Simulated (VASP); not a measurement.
# Li (I4/mmm) in VASP: further runs

Li is run at these levels: PBE; tasks: single point.

All numbers are computed with VASP 6.6.1; they aren't measurements. Logs are shortened: lines on timing, memory, paths and dates and some standing lists are left out, and cuts for length are marked.

## 1. The cell of the first run

It takes space group I4/mmm (No. 139, tetragonal). Conventional cell: a = 3.114 Å, b = 3.114 Å, c = 4.536 Å, α = 90.00°, β = 90.00°, γ = 90.00°. Within 4.1 Å of Li (site symmetry 4/mmm) lie 12 Li at 3.11 to 3.16 Å.

## 2. Single point, PBE (zz strain of +3 %)

Input file INCAR:

```
SYSTEM = Li
ALGO = Normal
EDIFF = 1E-6
ENCUT = 520
GGA = PE
ISIF = 2
ISMEAR = -1
LASPH = .TRUE.
LCHARG = .FALSE.
LREAL = .FALSE.
LWAVE = .FALSE.
NBANDS = 8
NELM = 80
PREC = Accurate
SIGMA = 0.08
```

Input file KPOINTS:

```
k-points
0
G
  13 13 13
  0 0 0
```

Input file POSCAR:

```
Li
1.0
    0.0000000000      2.2020000000      2.2680600000
    2.2020000000      0.0000000000      2.2680600000
    2.2020000000      2.2020000000      0.0000000000
Li
1
Direct
    0.0000000000      0.0000000000      0.0000000000
```

Potentials or basis: VASP PAW PBE potentials, release 64 (Li_sv).

Run with:

```sh
$ cat potpaw_PBE.64/Li_sv/POTCAR > POTCAR
$ mpirun -np 1 vasp_std > vasp.out
```

OUTCAR:

```text
SYSTEM = Li
   EDIFF = 1E-6
   ENCUT = 520
   GGA = PE
   ISIF = 2
   ISMEAR = -1
   LASPH = .TRUE.
   LREAL = .FALSE.
   NELM = 80
   PREC = Accurate

 ion  position               nearest neighbor table
   1  0.000  0.000  0.000-

  LATTYP: Found a body centered tetragonal cell.
 ALAT       =     3.1140982643
 C/A-ratio  =     1.4566399692

  Lattice vectors:

 A1 = (  -2.2020000000,   0.0000000000,   2.2680600000)
 A2 = (   2.2020000000,   0.0000000000,   2.2680600000)
 A3 = (   0.0000000000,   2.2020000000,  -2.2680600000)

Analysis of symmetry for initial positions (statically):
=====================================================================
 Subroutine PRICEL returns:
 Original cell was already a primitive cell.

 Routine SETGRP: Setting up the symmetry group for a
 body centered tetragonal supercell.

 Subroutine GETGRP returns: Found 16 space group operations
 (whereof 16 operations were pure point group operations)
 out of a pool of 16 trial point group operations.

The static configuration has the point symmetry D_4h.

Analysis of symmetry for dynamics (positions and initial velocities):
=====================================================================
 Subroutine PRICEL returns:
 Original cell was already a primitive cell.

 Routine SETGRP: Setting up the symmetry group for a
 body centered tetragonal supercell.

 Subroutine GETGRP returns: Found 16 space group operations
 (whereof 16 operations were pure point group operations)
 out of a pool of 16 trial point group operations.

The dynamic configuration has the point symmetry D_4h.

 Subroutine INISYM returns: Found 16 space group operations
 (whereof 16 operations are pure point group operations),
 and found     1 'primitive' translations

----------------------------------------------------------------------------------------

                                     Primitive cell

  volume of cell :      21.9948

  direct lattice vectors                    reciprocal lattice vectors
     0.000000000  2.202000000  2.268060000    -0.227066303  0.227066303  0.220452722
     2.202000000  0.000000000  2.268060000     0.227066303 -0.227066303  0.220452722
     2.202000000  2.202000000  0.000000000     0.227066303  0.227066303 -0.220452722

  length of vectors
     3.161154878  3.161154878  3.114098264     0.389509454  0.389509454  0.389509454

  position of ions in fractional coordinates (direct lattice)
     0.000000000  0.000000000  0.000000000

  ion indices of the primitive-cell ions
   primitive index   ion index
                 1           1

----------------------------------------------------------------------------------------

 KPOINTS: k-points

Automatic generation of k-mesh.
 Grid dimensions read from file:
 generate k-points for:   13   13   13

 Generating k-lattice:

  Cartesian coordinates                     Fractional coordinates (reciprocal lattice)
    -0.017466639  0.017466639  0.016957902     0.076923077 -0.000000000  0.000000000
     0.017466639 -0.017466639  0.016957902    -0.000000000  0.076923077  0.000000000
     0.017466639  0.017466639 -0.016957902     0.000000000  0.000000000  0.076923077

  Length of vectors
     0.029962266  0.029962266  0.029962266

  Shift w.r.t. Gamma in fractional coordinates (k-lattice)
     0.000000000  0.000000000  0.000000000

 Subroutine IBZKPT returns following result:
 ===========================================

 Found    196 irreducible k-points:

 Following reciprocal coordinates:
            Coordinates               Weight
  0.000000  0.000000  0.000000      1.000000
  0.076923  0.000000  0.000000      8.000000
  0.153846  0.000000  0.000000      8.000000
  0.230769  0.000000  0.000000      8.000000
  0.307692  0.000000  0.000000      8.000000
  0.384615  0.000000  0.000000      8.000000
[... 16 lines left out ...]
  0.384615  0.153846  0.000000      8.000000
  0.461538  0.153846  0.000000      8.000000
 [... further k-points ...]
   k-points           NKPTS =    196   k-points in BZ     NKDIM =    196   number of bands    NBANDS=      8
   number of dos      NEDOS =    301   number of ions     NIONS =      1
   total plane-waves  NPLWV =  13824
   dimension x,y,z NGX =    24 NGY =   24 NGZ =   24
   dimension x,y,z NGXF=    48 NGYF=   48 NGZF=   48
   ions per type =               1
   NGX,Y,Z   is equivalent  to a cutoff of  12.62, 12.62, 12.81 a.u.
   NGXF,Y,Z  is equivalent  to a cutoff of  25.24, 25.24, 25.62 a.u.
 SYSTEM =  Li
   PREC   = accura    normal or accurate (medium, high low for compatibility)
   ISTART =      0    job   : 0-new  1-cont  2-samecut
   ICHARG =      2    charge: 1-file 2-atom 10-const
   ISPIN  =      1    spin polarized calculation?
   LNONCOLLINEAR =      F non collinear calculations
   LSORBIT =      F    spin-orbit coupling
   LASPH  =      T    aspherical Exc in radial PAW
   ENCUT  =  520.0 eV  38.22 Ry    6.18 a.u.   5.88  5.88  5.79*2*pi/ulx,y,z
   NELM   =     80;   NELMIN=  2; NELMDL= -5     # of ELM steps
   EDIFF  = 0.1E-05   stopping-criterion for ELM
   LREAL  =      F    real-space projection
   EDIFFG = 0.1E-04   stopping-criterion for IOM
   NSW    =      0    number of steps for IOM
   IBRION =     -1    ionic relax: 0-MD 1-quasi-New 2-CG
   NFREE  =      0    steps in history (QN), initial steepest desc. (CG)
   ISIF   =      2    stress and relaxation
   ISYM   =      2    0-nonsym 1-usesym 2-fastsym
   POTIM  = 0.5000    time-step for ionic-motion
   TEBEG  =    0.0;   TEEND  =   0.0 temperature during run
   PSTRESS=    0.0 pullay stress
   NELECT =       3.0000    total number of electrons
   NUPDOWN=      -1.0000    fix difference up-down
   EMIN   =  10.00;   EMAX   =-10.00  energy-range for DOS
   EFERMI =   0.00;   METHOD = LEGACY
   ISMEAR =    -1;   SIGMA  =   0.08  broadening in eV -4-tet -1-fermi 0-gaus
   EFERMI_NEDOS =   21; number of points for ismear=-14 and -15
   IALGO  =     38    algorithm
   IMIX   =      4    mixing-type and parameters
     AMIX     =   0.40;   BMIX     =  1.00
     AMIX_MAG =   1.60;   BMIX_MAG =  1.00
  volume/ion in A,a.u.               =      21.99       148.43
  Fermi-wavevector in a.u.,A,eV,Ry     =   0.842705  1.592481  9.662199  0.710152
  Thomas-Fermi vector in A             =   1.957454
   LORBIT       =      0    0 simple, 1 ext, 2 COOP (PROOUT), +10 PAW based schemes
   GGA     = PE    functional components
[... 5 lines left out ...]
 non-spin polarized calculation
  energy-cutoff  :      520.00
  volume of cell :       21.99
 maximum number of plane-waves:       612
   NGX = 11   NGY = 11   NGZ = 11

 number of electron       3.0000008 magnetization

 Free energy of the ion-electron system (eV)
  ---------------------------------------------------
  ext. energy  EPLUGINS =         0.00000000
  ---------------------------------------------------
  free energy    TOTEN  =        -1.90408469 eV

  energy without entropy =       -1.89169689  energy(sigma->0) =       -1.89789079

 E-fermi :   0.4218     XC(G=0):  -6.8485

 val. band max:        0.4125501835   @ k =  -0.4615   0.2308   0.1538
 cond. band min:       0.4416239754   @ k =  -0.3846   0.0000   0.1538
 fundamental gap:      0.0290737918
 Fermi energy:         0.4218463384

 k-point     1 :       0.0000    0.0000    0.0000
  band No.  band energies     occupation
      1     -46.2655      2.00000
      2      -3.0473      2.00000
      3      13.9406      0.00000
      4      13.9407      0.00000
      5      13.9636      0.00000
      6      17.6534      0.00000
      7      17.7534      0.00000
      8      17.7534      0.00000

 k-point     2 :       0.0769    0.0000    0.0000
  band No.  band energies     occupation
      1     -46.2648      2.00000
      2      -2.9449      2.00000
      3      12.8953      0.00000
      4      13.7114      0.00000
      5      13.7483      0.00000
      6      16.9882      0.00000
      7      18.0809      0.00000
      8      18.1314      0.00000

 k-point     3 :       0.1538    0.0000    0.0000
  band No.  band energies     occupation
      1     -46.2627      2.00000
      2      -2.6369      2.00000
      3      10.7386      0.00000
      4      13.2146      0.00000
      5      13.3552      0.00000
      6      17.0226      0.00000
      7      18.5985      0.00000
      8      18.8845      0.00000

 k-point     4 :       0.2308    0.0000    0.0000
  band No.  band energies     occupation
      1     -46.2598      2.00000
      2      -2.1251      2.00000
      3       8.4805      0.00000
      4      12.7408      0.00000
      5      12.9899      0.00000
      6      17.3447      0.00000
      7      17.9049      0.00000
      8      18.7075      0.00000

 k-point     5 :       0.3077    0.0000    0.0000
  band No.  band energies     occupation
      1     -46.2568      2.00000
      2      -1.4185      2.00000
      3       6.3938      0.00000
      4      12.3892      0.00000
      5      12.7406      0.00000
      6      16.9643      0.00000
      7      17.3839      0.00000
      8      17.7514      0.00000
[... 177 lines left out ...]
 k-point    22 :       0.3077    0.1538    0.0000
  band No.  band energies     occupation
      1     -46.2573      2.00000
      2      -1.5795      2.00000
      3       8.0944      0.00000
      4      10.9169      0.00000
      5      12.0153      0.00000
      6      14.1656      0.00000
      7      16.4580      0.00000
      8      21.3017      0.00000

 k-point    23 :       0.3846    0.1538    0.0000
  band No.  band energies     occupation
      1     -46.2546      2.00000
      2      -0.8131      2.00000
      3       6.0891      0.00000
      4      10.8051      0.00000
      5      11.0558      0.00000
      6      14.0783      0.00000
      7      17.9561      0.00000
      8      20.2877      0.00000

 k-point    24 :       0.4615    0.1538    0.0000
  band No.  band energies     occupation
      1     -46.2526      2.00000
      2       0.0972      1.96603
      3       4.3687      0.00000
      4      10.2833      0.00000
      5      10.9257      0.00000
      6      14.1421      0.00000
      7      19.3522      0.00000
      8      19.5235      0.00000

 [... further k-points ...]
[... 5 lines left out ...]
  --------------------------------------------------------------------------------------
  -------------------------------------------------------------------------------------
  Total       -0.1435596     -0.1435596     -0.1465789      0.0000000      0.0000000     -0.0000000
  in kB      -10.4574015    -10.4574015    -10.6773328      0.0000000      0.0000000     -0.0000000
  external PRESSURE =     -10.5307119 kB  Pullay stress =       0.0000000 kB

 VOLUME and BASIS-vectors are now :
 -----------------------------------------------------------------------------
  energy-cutoff  :      520.00
  volume of cell :       21.99
      direct lattice vectors                 reciprocal lattice vectors
     0.000000000  2.202000000  2.268060000    -0.227066303  0.227066303  0.220452722
     2.202000000  0.000000000  2.268060000     0.227066303 -0.227066303  0.220452722
     2.202000000  2.202000000  0.000000000     0.227066303  0.227066303 -0.220452722

 POSITION                                       TOTAL-FORCE (eV/Angst)
 -----------------------------------------------------------------------------------
      0.00000      0.00000      0.00000         0.000000      0.000000      0.000000
 -----------------------------------------------------------------------------------
    total drift:                               -0.000000     -0.000000     -0.000000

  FREE ENERGIE OF THE ION-ELECTRON SYSTEM (eV)
  ---------------------------------------------------
  free  energy   TOTEN  =        -1.9040846909 eV

  energy  without entropy=       -1.8916968947  energy(sigma->0) =       -1.89789079
```

Run time: 21 s. Hardware: 1 thread of AMD EPYC 7R43 (Zen 3), shared host; peak memory 0.11 GiB.

What came out:

```
Free energy            : -1.9041 eV
Band gap on the k mesh : zero (an odd number of electrons rules out a gap without spin polarisation)
```

Caveat: the cell differs from its parent crystal (zz strain of +3 %); the cutoff is under 1.25 times the usual one of these potentials, so pressure, stress and relaxed cells hold a basis-set (Pulay) error.

## 3. Single point, PBE (equal xx and yy strain of +2 %)

Input file INCAR:

```
SYSTEM = Li
  PREC = Accurate
  ENCUT = 520
  EDIFF = 1E-6
  ISMEAR = -1
  SIGMA = 0.08
  LREAL = .FALSE.
  LASPH = .TRUE.
  NELM = 100
  ALGO = Normal
  ISIF = 2
  LWAVE = .FALSE.
  LCHARG = .TRUE.
  GGA = PE
  LELF = .TRUE.
  LVHAR = .TRUE.
  NBANDS = 8
```

Input file KPOINTS:

```
regular mesh
0
G
  13 13 13
  0 0 0
```

Input file POSCAR:

```
Li
1.0
    0.0000000000      2.2460400000      2.2020000000
    2.2460400000      0.0000000000      2.2020000000
    2.2460400000      2.2460400000      0.0000000000
Li
1
Direct
    0.0000000000      0.0000000000      0.0000000000
```

Potentials or basis: VASP PAW PBE potentials, release 64 (Li_sv).

Run with:

```sh
$ cat potpaw_PBE.64/Li_sv/POTCAR > POTCAR
$ mpirun -np 1 vasp_std > vasp.out
```

Run time: 20 s. Hardware: 1 thread of AMD EPYC 7R43 (Zen 3), shared host; peak memory 0.11 GiB.

Results (log left out):

```
Free energy            : -1.9027 eV
Band gap on the k mesh : zero (an odd number of electrons rules out a gap without spin polarisation)
```

Levels at points of the mesh, in eV from the Fermi level:
```tsv
k point	band 1	band 2	band 3	band 4	band 5	band 6	band 7
(0.00, 0.00, 0.00)	-46.71	-3.46	13.41	13.44	13.44	17.16	17.16
```

Caveat: the cell differs from its parent crystal (equal xx and yy strain of +2 %); the cutoff is under 1.25 times the usual one of these potentials, so pressure, stress and relaxed cells hold a basis-set (Pulay) error.

## 4. Single point, PBE (equal xx and yy strain of -2 %)

Input file INCAR:

```
SYSTEM = Li
ALGO     = Normal         ! electronic algorithm
EDIFF    = 1E-6           ! SCF threshold, eV
ENCUT    = 520            ! plane-wave cutoff, eV
GGA      = PE             ! functional
ISIF     = 2              ! what is computed and relaxed
ISMEAR   = -1             ! smearing method
LASPH    = .True.         ! aspherical terms in the spheres
LCHARG   = .False.        ! write CHGCAR
LREAL    = .False.        ! projectors in reciprocal space
LWAVE    = .False.        ! write WAVECAR
NBANDS   = 8              ! bands
NELM     = 100            ! most SCF steps
PREC     = Accurate       ! precision mode
SIGMA    = 0.08           ! smearing width, eV
```

Input file KPOINTS:

```
k-points
0
Gamma
  13 13 13
  0 0 0
```

Input file POSCAR:

```
Li
1.0
    0.0000000000      2.1579600000      2.2020000000
    2.1579600000      0.0000000000      2.2020000000
    2.1579600000      2.1579600000      0.0000000000
Li
1
Direct
    0.0000000000      0.0000000000      0.0000000000
```

Run with:

```sh
$ cat potpaw_PBE.64/Li_sv/POTCAR > POTCAR
$ mpirun -np 1 vasp_std > vasp.out
```

Run time: 20 s. Hardware: 1 thread of Intel Xeon Platinum 8259CL at 2.50GHz (Skylake/Cascade Lake), shared host; peak memory 0.14 GiB.

It converged, with:

| Quantity | Value |
| --- | --- |
| Free energy | -1.9093 eV |
| Band gap on the k mesh | zero (an odd number of electrons rules out a gap without spin polarisation) |

Levels at points of the mesh, in eV from the Fermi level:
```
           k point  band 1  band 2  band 3  band 4  band 5
(0.00, 0.00, 0.00)  -46.57   -3.56   14.21   14.21   14.23
```

Caveat: the cell differs from its parent crystal (equal xx and yy strain of -2 %); the cutoff is under 1.25 times the usual one of these potentials, so pressure, stress and relaxed cells hold a basis-set (Pulay) error.

## 5. Single point, PBE (equal xx and yy strain of +1 %)

Input file INCAR:

```
PREC = Accurate ; ENCUT = 520
EDIFF = 1E-7 ; ISMEAR = -1
SIGMA = 0.08 ; LREAL = False
LASPH = True ; NELM = 100
ALGO = Normal ; ISIF = 2
LWAVE = False ; LCHARG = False
GGA = PE ; NBANDS = 8
```

Input file KPOINTS:

```
Automatic mesh
0
Gamma
  13 13 13
```

Input file POSCAR:

```
Li
1.0
    0.0000000000      2.2240200000      2.2020000000
    2.2240200000      0.0000000000      2.2020000000
    2.2240200000      2.2240200000      0.0000000000
Li
1
Direct
    0.0000000000      0.0000000000      0.0000000000
```

Run with:

```sh
$ cat potpaw_PBE.64/Li_sv/POTCAR > POTCAR
$ mpirun -np 1 vasp_std > vasp.out
```

It took 22 s on 1 thread of Intel Xeon Platinum 8259CL at 2.50GHz (Skylake/Cascade Lake), shared host; peak memory 0.14 GiB.

The run converged. Its results:

| Quantity | Value |
| --- | --- |
| Free energy | -1.9053 eV |
| Band gap on the k mesh | zero (an odd number of electrons rules out a gap without spin polarisation) |

Levels at points of the mesh, in eV from the Fermi level:
| k point | band 1 | band 2 | band 3 | band 4 | band 5 |
| --- | --- | --- | --- | --- | --- |
| (0.00, 0.00, 0.00) | -46.67 | -3.48 | 13.61 | 13.62 | 13.62 |

Caveat: the cell differs from its parent crystal (equal xx and yy strain of +1 %); the cutoff is under 1.25 times the usual one of these potentials, so pressure, stress and relaxed cells hold a basis-set (Pulay) error.

## 6. Single point, PBE (equal xx and yy strain of +3 %)

Input file INCAR:

```
SYSTEM = Li
  PREC = Accurate
  ENCUT = 520
  EDIFF = 1E-7
  ISMEAR = -1
  SIGMA = 0.08
  LREAL = .FALSE.
  LASPH = .TRUE.
  NELM = 60
  ALGO = Normal
  ISIF = 2
  LWAVE = .FALSE.
  LCHARG = .TRUE.
  GGA = PE
  LELF = .TRUE.
  LVHAR = .TRUE.
  NBANDS = 8
```

Input file KPOINTS:

```
Automatic mesh
0
G
  13 13 13
  0 0 0
```

Input file POSCAR:

```
Li
1.0
    0.0000000000      2.2680600000      2.2020000000
    2.2680600000      0.0000000000      2.2020000000
    2.2680600000      2.2680600000      0.0000000000
Li
1
Direct
    0.0000000000      0.0000000000      0.0000000000
```

Potentials or basis: VASP PAW PBE potentials, release 64 (Li_sv).

Run with:

```sh
$ cat potpaw_PBE.64/Li_sv/POTCAR > POTCAR
$ mpirun -np 1 vasp_std > vasp.out
```

Run time: 22 s. Hardware: 1 thread of Intel Xeon Platinum 8259CL at 2.50GHz (Skylake/Cascade Lake), shared host; peak memory 0.14 GiB.

Results (log left out):

```
Free energy            : -1.8995 eV
Band gap on the k mesh : zero (an odd number of electrons rules out a gap without spin polarisation)
```

Levels at points of the mesh, in eV from the Fermi level:
```tsv
k point	band 1	band 2	band 3	band 4	band 5	band 6	band 7
(0.00, 0.00, 0.00)	-46.74	-3.43	13.22	13.26	13.26	16.94	16.94
```

Caveat: the cell differs from its parent crystal (equal xx and yy strain of +3 %); the cutoff is under 1.25 times the usual one of these potentials, so pressure, stress and relaxed cells hold a basis-set (Pulay) error.

## 7. The runs side by side

```tsv
cell	gap on the mesh (eV)
a = 3.161, b = 3.161, c = 3.114 Å, angles 60.5, 60.5, 59.0°, 1 atom	none
a = 3.145, b = 3.145, c = 3.176 Å, angles 59.7, 59.7, 60.7°, 1 atom	none
a = 3.083, b = 3.083, c = 3.052 Å, angles 60.3, 60.3, 59.3°, 1 atom	none
a = 3.130, b = 3.130, c = 3.145 Å, angles 59.8, 59.8, 60.3°, 1 atom	none
a = 3.161, b = 3.161, c = 3.208 Å, angles 59.5, 59.5, 61.0°, 1 atom	none
```

Alike in all rows: task single point; level PBE; potentials or basis VASP PAW PBE potentials, release 64 (Li_sv); no spin polarisation; k mesh 13 × 13 × 13; cutoff (eV) 520; smearing fermi-dirac 0.08 eV.

Caveats: the cutoff is under 1.25 times the usual one of these potentials, so pressure, stress and relaxed cells hold a basis-set (Pulay) error.

Total energies depend on the potentials used, so only differences within one code and one set of settings carry meaning.

The gap in the log of VASP goes by the Fermi energy; the results here count the filled bands.